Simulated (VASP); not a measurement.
# CsLaCdTe3 (Cmcm) in VASP: further runs

Runs on CsLaCdTe3. Level: r2SCAN. Tasks: single point.

Program: VASP 6.6.1. These are calculated values, not measurements. Logs are shortened: lines on timing, memory, paths and dates and some standing lists are left out, and cuts for length are marked.

### 1 The cell of the first run

It takes space group Cmcm (No. 63, orthorhombic). Conventional cell: a = 4.731 Å, b = 17.154 Å, c = 12.382 Å, α = 90.00°, β = 90.00°, γ = 90.00°. Cs (site symmetry m2m) has 9 Te at 3.94 to 5.42 Å and 3 Cd at 4.39 to 4.87 Å and 2 Cs at 4.73 Å and 2 La at 5.32 Å within 5.5 Å. La (site symmetry 2/m) has 6 Te at 3.26 to 3.28 Å and 4 Cd at 3.95 Å within 4.3 Å. Cd (site symmetry m2m) has 4 Te at 2.82 to 2.92 Å within 3.7 Å. Te (site symmetry m2m) has 2 Cd at 2.92 Å and 2 La at 3.28 Å and 2 Cs at 3.94 Å within 4.0 Å. Within 3.7 Å of Te (site symmetry m) lie 1 Cd at 2.82 Å and 2 La at 3.26 Å.

### 2 Single point, r2SCAN

File POSCAR:

```
CsLaCdTe3
1.0
    2.3654404800     -8.5768539700      0.0000000000
    2.3654404800      8.5768539700      0.0000000000
    0.0000000000      0.0000000000     12.3816141500
Cs La Cd Te
2 2 2 6
Direct
    0.2523457292      0.7476542708      0.2500000000
    0.7476542708      0.2523457292      0.7500000000
    0.0000000000      0.0000000000      0.5000000000
    0.0000000000      0.0000000000      0.0000000000
    0.5364539513      0.4635460487      0.2500000000
    0.4635460487      0.5364539513      0.7500000000
    0.9362300739      0.0637699261      0.2500000000
    0.0637699261      0.9362300739      0.7500000000
    0.6237715324      0.3762284676      0.4425239960
    0.3762284676      0.6237715324      0.9425239960
    0.3762284676      0.6237715324      0.5574760040
    0.6237715324      0.3762284676      0.0574760040
```

File INCAR.step1:

```
  PREC = Accurate
  ENCUT = 550
  ISMEAR = -1
  SIGMA = 0.02
  LREAL = F
  LASPH = T
  NELM = 200
  NBANDS = 62
  GGA = PE
  ALGO = Normal
  EDIFF = 1E-5
  LWAVE = T
  LCHARG = F
  GGA_COMPAT = F
  LMAXMIX = 6
  KPAR = 4
```

File INCAR.step2:

```
  PREC = Accurate
  ENCUT = 550
  EDIFF = 1E-6
  ISMEAR = -1
  SIGMA = 0.02
  LREAL = F
  LASPH = T
  NELM = 200
  ALGO = Normal
  ISIF = 2
  LWAVE = F
  LCHARG = T
  METAGGA = R2SCAN
  LMIXTAU = T
  LVHAR = T
  NBANDS = 62
  ISTART = 1
  GGA_COMPAT = F
  LMAXMIX = 6
  KPAR = 4
```

File KPOINTS:

```
Automatic mesh
0
Gamma
  6 6 4
```

Potentials or basis: VASP PAW PBE potentials, release 64 (Cs_sv, La, Cd, Te).

Run with:

```sh
cat potpaw_PBE.64/Cs_sv/POTCAR potpaw_PBE.64/La/POTCAR potpaw_PBE.64/Cd/POTCAR potpaw_PBE.64/Te/POTCAR > POTCAR
cp INCAR.step1 INCAR
mpirun -np 4 vasp_std > vasp.out
cp INCAR.step2 INCAR
mpirun -np 4 vasp_std > vasp.out
```

OUTCAR:

```text
PREC = Accurate
   ENCUT = 550
   EDIFF = 1E-6
   ISMEAR = -1
   LREAL = F
   LASPH = T
   NELM = 200
   ISIF = 2
   METAGGA = R2SCAN
   ISTART = 1

 ion  position               nearest neighbor table
   1  0.252  0.748  0.250-
   2  0.748  0.252  0.750-
   3  0.000  0.000  0.500-   9 3.26  11 3.26   9 3.26  11 3.26   7 3.28   8 3.28
   4  0.000  0.000  0.000-  12 3.26  10 3.26  12 3.26  10 3.26   7 3.28   8 3.28
   5  0.536  0.464  0.250-   9 2.82  12 2.82   7 2.92   7 2.92
   6  0.464  0.536  0.750-  10 2.82  11 2.82   8 2.92   8 2.92
   7  0.936  0.064  0.250-   5 2.92   5 2.92   4 3.28   3 3.28
   8  0.064  0.936  0.750-   6 2.92   6 2.92   4 3.28   3 3.28
   9  0.624  0.376  0.443-   5 2.82   3 3.26   3 3.26
  10  0.376  0.624  0.943-   6 2.82   4 3.26   4 3.26
  11  0.376  0.624  0.557-   6 2.82   3 3.26   3 3.26
  12  0.624  0.376  0.057-   5 2.82   4 3.26   4 3.26

  LATTYP: Found a base centered orthorhombic cell.
 ALAT       =     4.7308809600
 B/A-ratio  =     3.6259014093
 C/A-ratio  =     2.6171899599

  Lattice vectors:

 A1 = (   2.3654404800,  -8.5768539700,   0.0000000000)
 A2 = (   2.3654404800,   8.5768539700,   0.0000000000)
 A3 = (   0.0000000000,   0.0000000000,  12.3816141500)

Analysis of symmetry for initial positions (statically):
=====================================================================
 Subroutine PRICEL returns:
 Original cell was already a primitive cell.

 Routine SETGRP: Setting up the symmetry group for a
 base centered orthorhombic supercell.

 Subroutine GETGRP returns: Found  8 space group operations
 (whereof  4 operations were pure point group operations)
 out of a pool of  8 trial point group operations.

The static configuration has the point symmetry C_2h.
 The point group associated with its full space group is D_2h.

Analysis of symmetry for dynamics (positions and initial velocities):
=====================================================================
 Subroutine PRICEL returns:
 Original cell was already a primitive cell.

 Routine SETGRP: Setting up the symmetry group for a
 base centered orthorhombic supercell.

 Subroutine GETGRP returns: Found  8 space group operations
 (whereof  4 operations were pure point group operations)
 out of a pool of  8 trial point group operations.

[... 128 lines left out ...]
   ISYM   =      2    0-nonsym 1-usesym 2-fastsym
   POTIM  = 0.5000    time-step for ionic-motion
   TEBEG  =    0.0;   TEEND  =   0.0 temperature during run
   PSTRESS=    0.0 pullay stress
   NELECT =     100.0000    total number of electrons
   NUPDOWN=      -1.0000    fix difference up-down
   EMIN   =  10.00;   EMAX   =-10.00  energy-range for DOS
   EFERMI =   0.00;   METHOD = LEGACY
   ISMEAR =    -1;   SIGMA  =   0.02  broadening in eV -4-tet -1-fermi 0-gaus
   EFERMI_NEDOS =   21; number of points for ismear=-14 and -15
   IALGO  =     38    algorithm
   IMIX   =      4    mixing-type and parameters
     AMIX     =   0.40;   BMIX     =  1.00
     AMIX_MAG =   1.60;   BMIX_MAG =  1.00
  volume/ion in A,a.u.               =      41.87       282.53
  Fermi-wavevector in a.u.,A,eV,Ry     =   0.955856  1.806306 12.431104  0.913660
  Thomas-Fermi vector in A             =   2.084731
   LORBIT       =      0    0 simple, 1 ext, 2 COOP (PROOUT), +10 PAW based schemes
   METAGGA = R2SCAN    functional components
   LHFCALC =     F    Hartree Fock is set to
   AEXX    =    0.0000 exact exchange contribution
   IVDW    =     0    specifies the selected vdW correction
   LEPSILON=     F    determine dielectric tensor
   LRPA    =     F    only Hartree local field effects (RPA)
 non-spin polarized calculation
  energy-cutoff  :      550.00
  volume of cell :      502.40
 maximum number of plane-waves:     14768
 NGX is ok and might be reduce to    70
   NGX = 33   NGY = 33   NGZ = 47

 number of electron      99.9999998 magnetization

 Free energy of the ion-electron system (eV)
  ---------------------------------------------------
  ext. energy  EPLUGINS =         0.00000000
  ---------------------------------------------------
  free energy    TOTEN  =      -318.90175212 eV

  energy without entropy =     -318.90175212  energy(sigma->0) =     -318.90175212

 E-fermi :   2.9210     XC(G=0):  -8.5035

 val. band max:        2.4001978570   @ k =   0.0000   0.0000   0.0000
 cond. band min:       4.5507188687   @ k =   0.0000   0.0000   0.0000
 fundamental gap:      2.1505210117
 Fermi energy:         2.9209820444

 k-point     1 :       0.0000    0.0000    0.0000
  band No.  band energies     occupation
      1     -30.9788      2.00000
      2     -30.9786      2.00000
      3     -19.4730      2.00000
      4     -19.4726      2.00000
      5     -14.3647      2.00000
      6     -14.3219      2.00000
[... 1549 lines left out ...]
     61       5.4208      0.00000
     62       5.4623      0.00000

 [... further k-points ...]

------------------------ aborting loop because EDIFF is reached ----------------------------------------

  FORCE on cell =-STRESS in cart. coord.  units (eV):
  Direction    XX          YY          ZZ          XY          YZ          ZX
  --------------------------------------------------------------------------------------
  -------------------------------------------------------------------------------------
  Total       -1.2743111     -0.7038809     -1.1933360      0.0000000      0.0000000      0.0000000
  in kB       -4.0638599     -2.2447215     -3.8056254      0.0000000      0.0000000      0.0000000
  external PRESSURE =      -3.3714023 kB  Pullay stress =       0.0000000 kB

 VOLUME and BASIS-vectors are now :
 -----------------------------------------------------------------------------
  energy-cutoff  :      550.00
  volume of cell :      502.40
      direct lattice vectors                 reciprocal lattice vectors
     2.365440480 -8.576853970  0.000000000     0.211377122 -0.058296434  0.000000000
     2.365440480  8.576853970  0.000000000     0.211377122  0.058296434  0.000000000
     0.000000000  0.000000000 12.381614150     0.000000000  0.000000000  0.080764914

 POSITION                                       TOTAL-FORCE (eV/Angst)
 -----------------------------------------------------------------------------------
      2.36544      4.24819      3.09540         0.000000      0.002306     -0.000000
      2.36544     -4.24819      9.28621         0.000000     -0.002306      0.000000
      0.00000      0.00000      6.19081        -0.000000     -0.000000      0.000000
      0.00000      0.00000      0.00000        -0.000000     -0.000000      0.000000
      2.36544     -0.62532      3.09540         0.000000      0.002138      0.000000
      2.36544      0.62532      9.28621         0.000000     -0.002138      0.000000
      2.36544     -7.48296      3.09540         0.000000      0.013860     -0.000000
      2.36544      7.48296      9.28621         0.000000     -0.013860      0.000000
      2.36544     -2.12314      5.47916         0.000000     -0.000030      0.017461
      2.36544      2.12314     11.66997         0.000000      0.000030      0.017461
      2.36544      2.12314      6.90245         0.000000      0.000030     -0.017461
      2.36544     -2.12314      0.71165         0.000000     -0.000030     -0.017461
 -----------------------------------------------------------------------------------
    total drift:                               -0.000000      0.000000      0.000000

  FREE ENERGIE OF THE ION-ELECTRON SYSTEM (eV)
  ---------------------------------------------------
  free  energy   TOTEN  =      -318.9017521150 eV

  energy  without entropy=     -318.9017521150  energy(sigma->0) =     -318.90175212
```

OSZICAR.step1:

```text
N       E                     dE             d eps       ncg     rms          rms(c)
DAV:   1     0.108934757774E+04    0.10893E+04   -0.36528E+04  4836   0.165E+03
DAV:   2     0.197775686843E+03   -0.89157E+03   -0.80777E+03  5888   0.371E+02
DAV:   3    -0.207685513450E+02   -0.21854E+03   -0.20581E+03  6664   0.190E+02
DAV:   4    -0.459280939289E+02   -0.25160E+02   -0.24792E+02  7952   0.682E+01
DAV:   5    -0.473871717136E+02   -0.14591E+01   -0.14575E+01  8784   0.169E+01    0.996E+00
DAV:   6    -0.460194925692E+02    0.13677E+01   -0.48643E+00  6936   0.108E+01    0.846E+00
DAV:   7    -0.458615588057E+02    0.15793E+00   -0.17835E+00  7480   0.525E+00    0.405E+00
DAV:   8    -0.458789801935E+02   -0.17421E-01   -0.26315E-01  7384   0.300E+00    0.114E+00
DAV:   9    -0.458879492627E+02   -0.89691E-02   -0.46488E-02  8520   0.114E+00    0.590E-01
DAV:  10    -0.458888710984E+02   -0.92184E-03   -0.60380E-03  7448   0.450E-01    0.367E-01
DAV:  11    -0.458896133544E+02   -0.74226E-03   -0.36965E-03  7480   0.265E-01    0.971E-02
DAV:  12    -0.458898819797E+02   -0.26863E-03   -0.79266E-04  6712   0.136E-01    0.477E-02
DAV:  13    -0.458899032511E+02   -0.21271E-04   -0.10334E-04  7224   0.516E-02    0.243E-02
DAV:  14    -0.458899354470E+02   -0.32196E-04   -0.57335E-05  5176   0.349E-02    0.133E-02
DAV:  15    -0.458899377319E+02   -0.22848E-05   -0.71004E-06  4056   0.235E-02
   1 F= -.45889938E+02 E0= -.45889938E+02  d E =-.555847E-11
```

Wall time 55 min (4 MPI ranks of Intel Xeon Platinum 8488C (Sapphire Rapids), shared host); peak memory 1.9 GiB.

Results:

* Free energy: -318.9018 eV
* Pressure: -0.3 GPa
* Largest force: 0.017 eV/Å
* Band gap on the k mesh: 2.15 eV

Forces on the atoms (eV/Å):
```
Cs   0.000  0.002  0.000
Cs   0.000 -0.002  0.000
La   0.000  0.000  0.000
La   0.000  0.000  0.000
Cd   0.000  0.002  0.000
Cd   0.000 -0.002  0.000
Te   0.000  0.014  0.000
Te   0.000 -0.014  0.000
Te   0.000  0.000  0.017
Te   0.000  0.000  0.017
Te   0.000  0.000 -0.017
Te   0.000  0.000 -0.017
```

Stress tensor (GPa, compression positive):
```
-0.41  0.00  0.00
 0.00 -0.22  0.00
 0.00  0.00 -0.38
```

Levels at points of the mesh, in eV from the valence-band top:
```
           k point  band 46  band 47  band 48  band 49  band 50  band 51  band 52  band 53  band 54  band 55
(0.00, 0.00, 0.00)    -0.39    -0.16    -0.14    -0.10     0.00     2.15     2.60     2.60     2.68     2.90
(0.50, 0.00, 0.00)    -0.92    -0.82    -0.81    -0.58    -0.54     2.50     2.78     2.80     2.86     2.92
(0.50, 0.50, 0.00)    -0.68    -0.53    -0.23    -0.12    -0.10     2.26     2.38     2.53     2.62     2.88
(0.00, 0.00, 0.50)    -0.89    -0.18    -0.18    -0.08    -0.08     2.49     2.49     2.72     2.72     2.89
(0.50, 0.00, 0.50)    -0.98    -0.84    -0.84    -0.52    -0.52     2.61     2.61     2.69     2.69     2.93
(0.50, 0.50, 0.50)    -0.65    -0.43    -0.43    -0.17    -0.17     2.41     2.41     2.52     2.52     2.92
```

Caveat: the PAW data sets were made with another functional, which shifts forces and pressure a little; spin-orbit coupling is left out, which moves the levels of the heavy elements. A k mesh can miss the band edges.

### 3 Single point, r2SCAN

This run uses another cell than the first one, of 41.05 Å³/atom.

File POSCAR:

```
CsLaCdTe3
1.0
    2.3498779242     -8.5204256651      0.0000000000
    2.3498779242      8.5204256651      0.0000000000
    0.0000000000      0.0000000000     12.3001538040
Cs La Cd Te
2 2 2 6
Direct
    0.2524954262      0.7475045738      0.2500000000
    0.7475045738      0.2524954262      0.7500000000
    0.0000000000      0.0000000000      0.5000000000
    0.0000000000      0.0000000000      0.0000000000
    0.5369398235      0.4630601765      0.2500000000
    0.4630601765      0.5369398235      0.7500000000
    0.9354383344      0.0645616656      0.2500000000
    0.0645616656      0.9354383344      0.7500000000
    0.6252653059      0.3747346941      0.4430157035
    0.3747346941      0.6252653059      0.9430157035
    0.3747346941      0.6252653059      0.5569842965
    0.6252653059      0.3747346941      0.0569842965
```

File INCAR.step1:

```
SYSTEM = CsLaCdTe3
PREC = Accurate
ENCUT = 550
ISMEAR = -1
SIGMA = 0.02
LREAL = .False.
LASPH = .True.
NELM = 200
NBANDS = 62
GGA = PE
ALGO = Normal
EDIFF = 1E-5
LWAVE = .True.
LCHARG = .False.
GGA_COMPAT = .False.
LMAXMIX = 6
KPAR = 4
```

File INCAR.step2:

```
SYSTEM = CsLaCdTe3
PREC = Accurate
ENCUT = 550
EDIFF = 1E-6
ISMEAR = -1
SIGMA = 0.02
LREAL = .False.
LASPH = .True.
NELM = 200
ALGO = Normal
ISIF = 2
LWAVE = .False.
LCHARG = .False.
METAGGA = R2SCAN
LMIXTAU = .True.
NBANDS = 62
ISTART = 1
GGA_COMPAT = .False.
LMAXMIX = 6
KPAR = 4
```

File KPOINTS:

```
Automatic mesh
0
Gamma
  6 6 2
  0 0 0
```

Potentials or basis: VASP PAW PBE potentials, release 64 (Cs_sv, La, Cd, Te).

Run with:

```sh
cat potpaw_PBE.64/Cs_sv/POTCAR potpaw_PBE.64/La/POTCAR potpaw_PBE.64/Cd/POTCAR potpaw_PBE.64/Te/POTCAR > POTCAR
cp INCAR.step1 INCAR
mpirun -np 4 vasp_std > vasp.out
cp INCAR.step2 INCAR
mpirun -np 4 vasp_std > vasp.out
```

Run time: 28 min. Hardware: 4 MPI ranks of Intel Xeon 6975P-C (Granite Rapids), shared host; peak memory 1.6 GiB.

Results (log left out):

```
Free energy            : -318.9083 eV
Pressure               : 0.0 GPa
Largest force          : 0.029 eV/Å
Band gap on the k mesh : 2.15 eV
```

Forces in eV/Å, atoms in the order of the input:
```
Cs   0.000 -0.002  0.000
Cs   0.000  0.002  0.000
La   0.000  0.000  0.000
La   0.000  0.000  0.000
Cd   0.000  0.003  0.000
Cd   0.000 -0.003  0.000
Te   0.000  0.012  0.000
Te   0.000 -0.012  0.000
Te   0.000  0.003  0.029
Te   0.000 -0.003  0.029
Te   0.000 -0.003 -0.029
Te   0.000  0.003 -0.029
```

Levels at points of the mesh, in eV from the valence-band top:
```csv
k point,band 46,band 47,band 48,band 49,band 50,band 51,band 52,band 53,band 54,band 55
"(0.00, 0.00, 0.00)",-0.42,-0.18,-0.14,-0.11,0.00,2.15,2.58,2.59,2.65,2.91
"(0.50, 0.00, 0.00)",-0.98,-0.86,-0.82,-0.61,-0.55,2.49,2.78,2.80,2.82,2.93
"(0.50, 0.50, 0.00)",-0.72,-0.58,-0.25,-0.14,-0.11,2.21,2.36,2.56,2.58,2.89
"(0.00, 0.00, 0.50)",-0.93,-0.20,-0.20,-0.08,-0.08,2.46,2.46,2.71,2.71,2.90
"(0.50, 0.00, 0.50)",-1.04,-0.87,-0.87,-0.53,-0.53,2.59,2.59,2.67,2.67,2.94
"(0.50, 0.50, 0.50)",-0.68,-0.46,-0.46,-0.19,-0.19,2.37,2.37,2.51,2.51,2.93
```

Caveat: the PAW data sets were made with another functional, which shifts forces and pressure a little; spin-orbit coupling is left out, which moves the levels of the heavy elements.
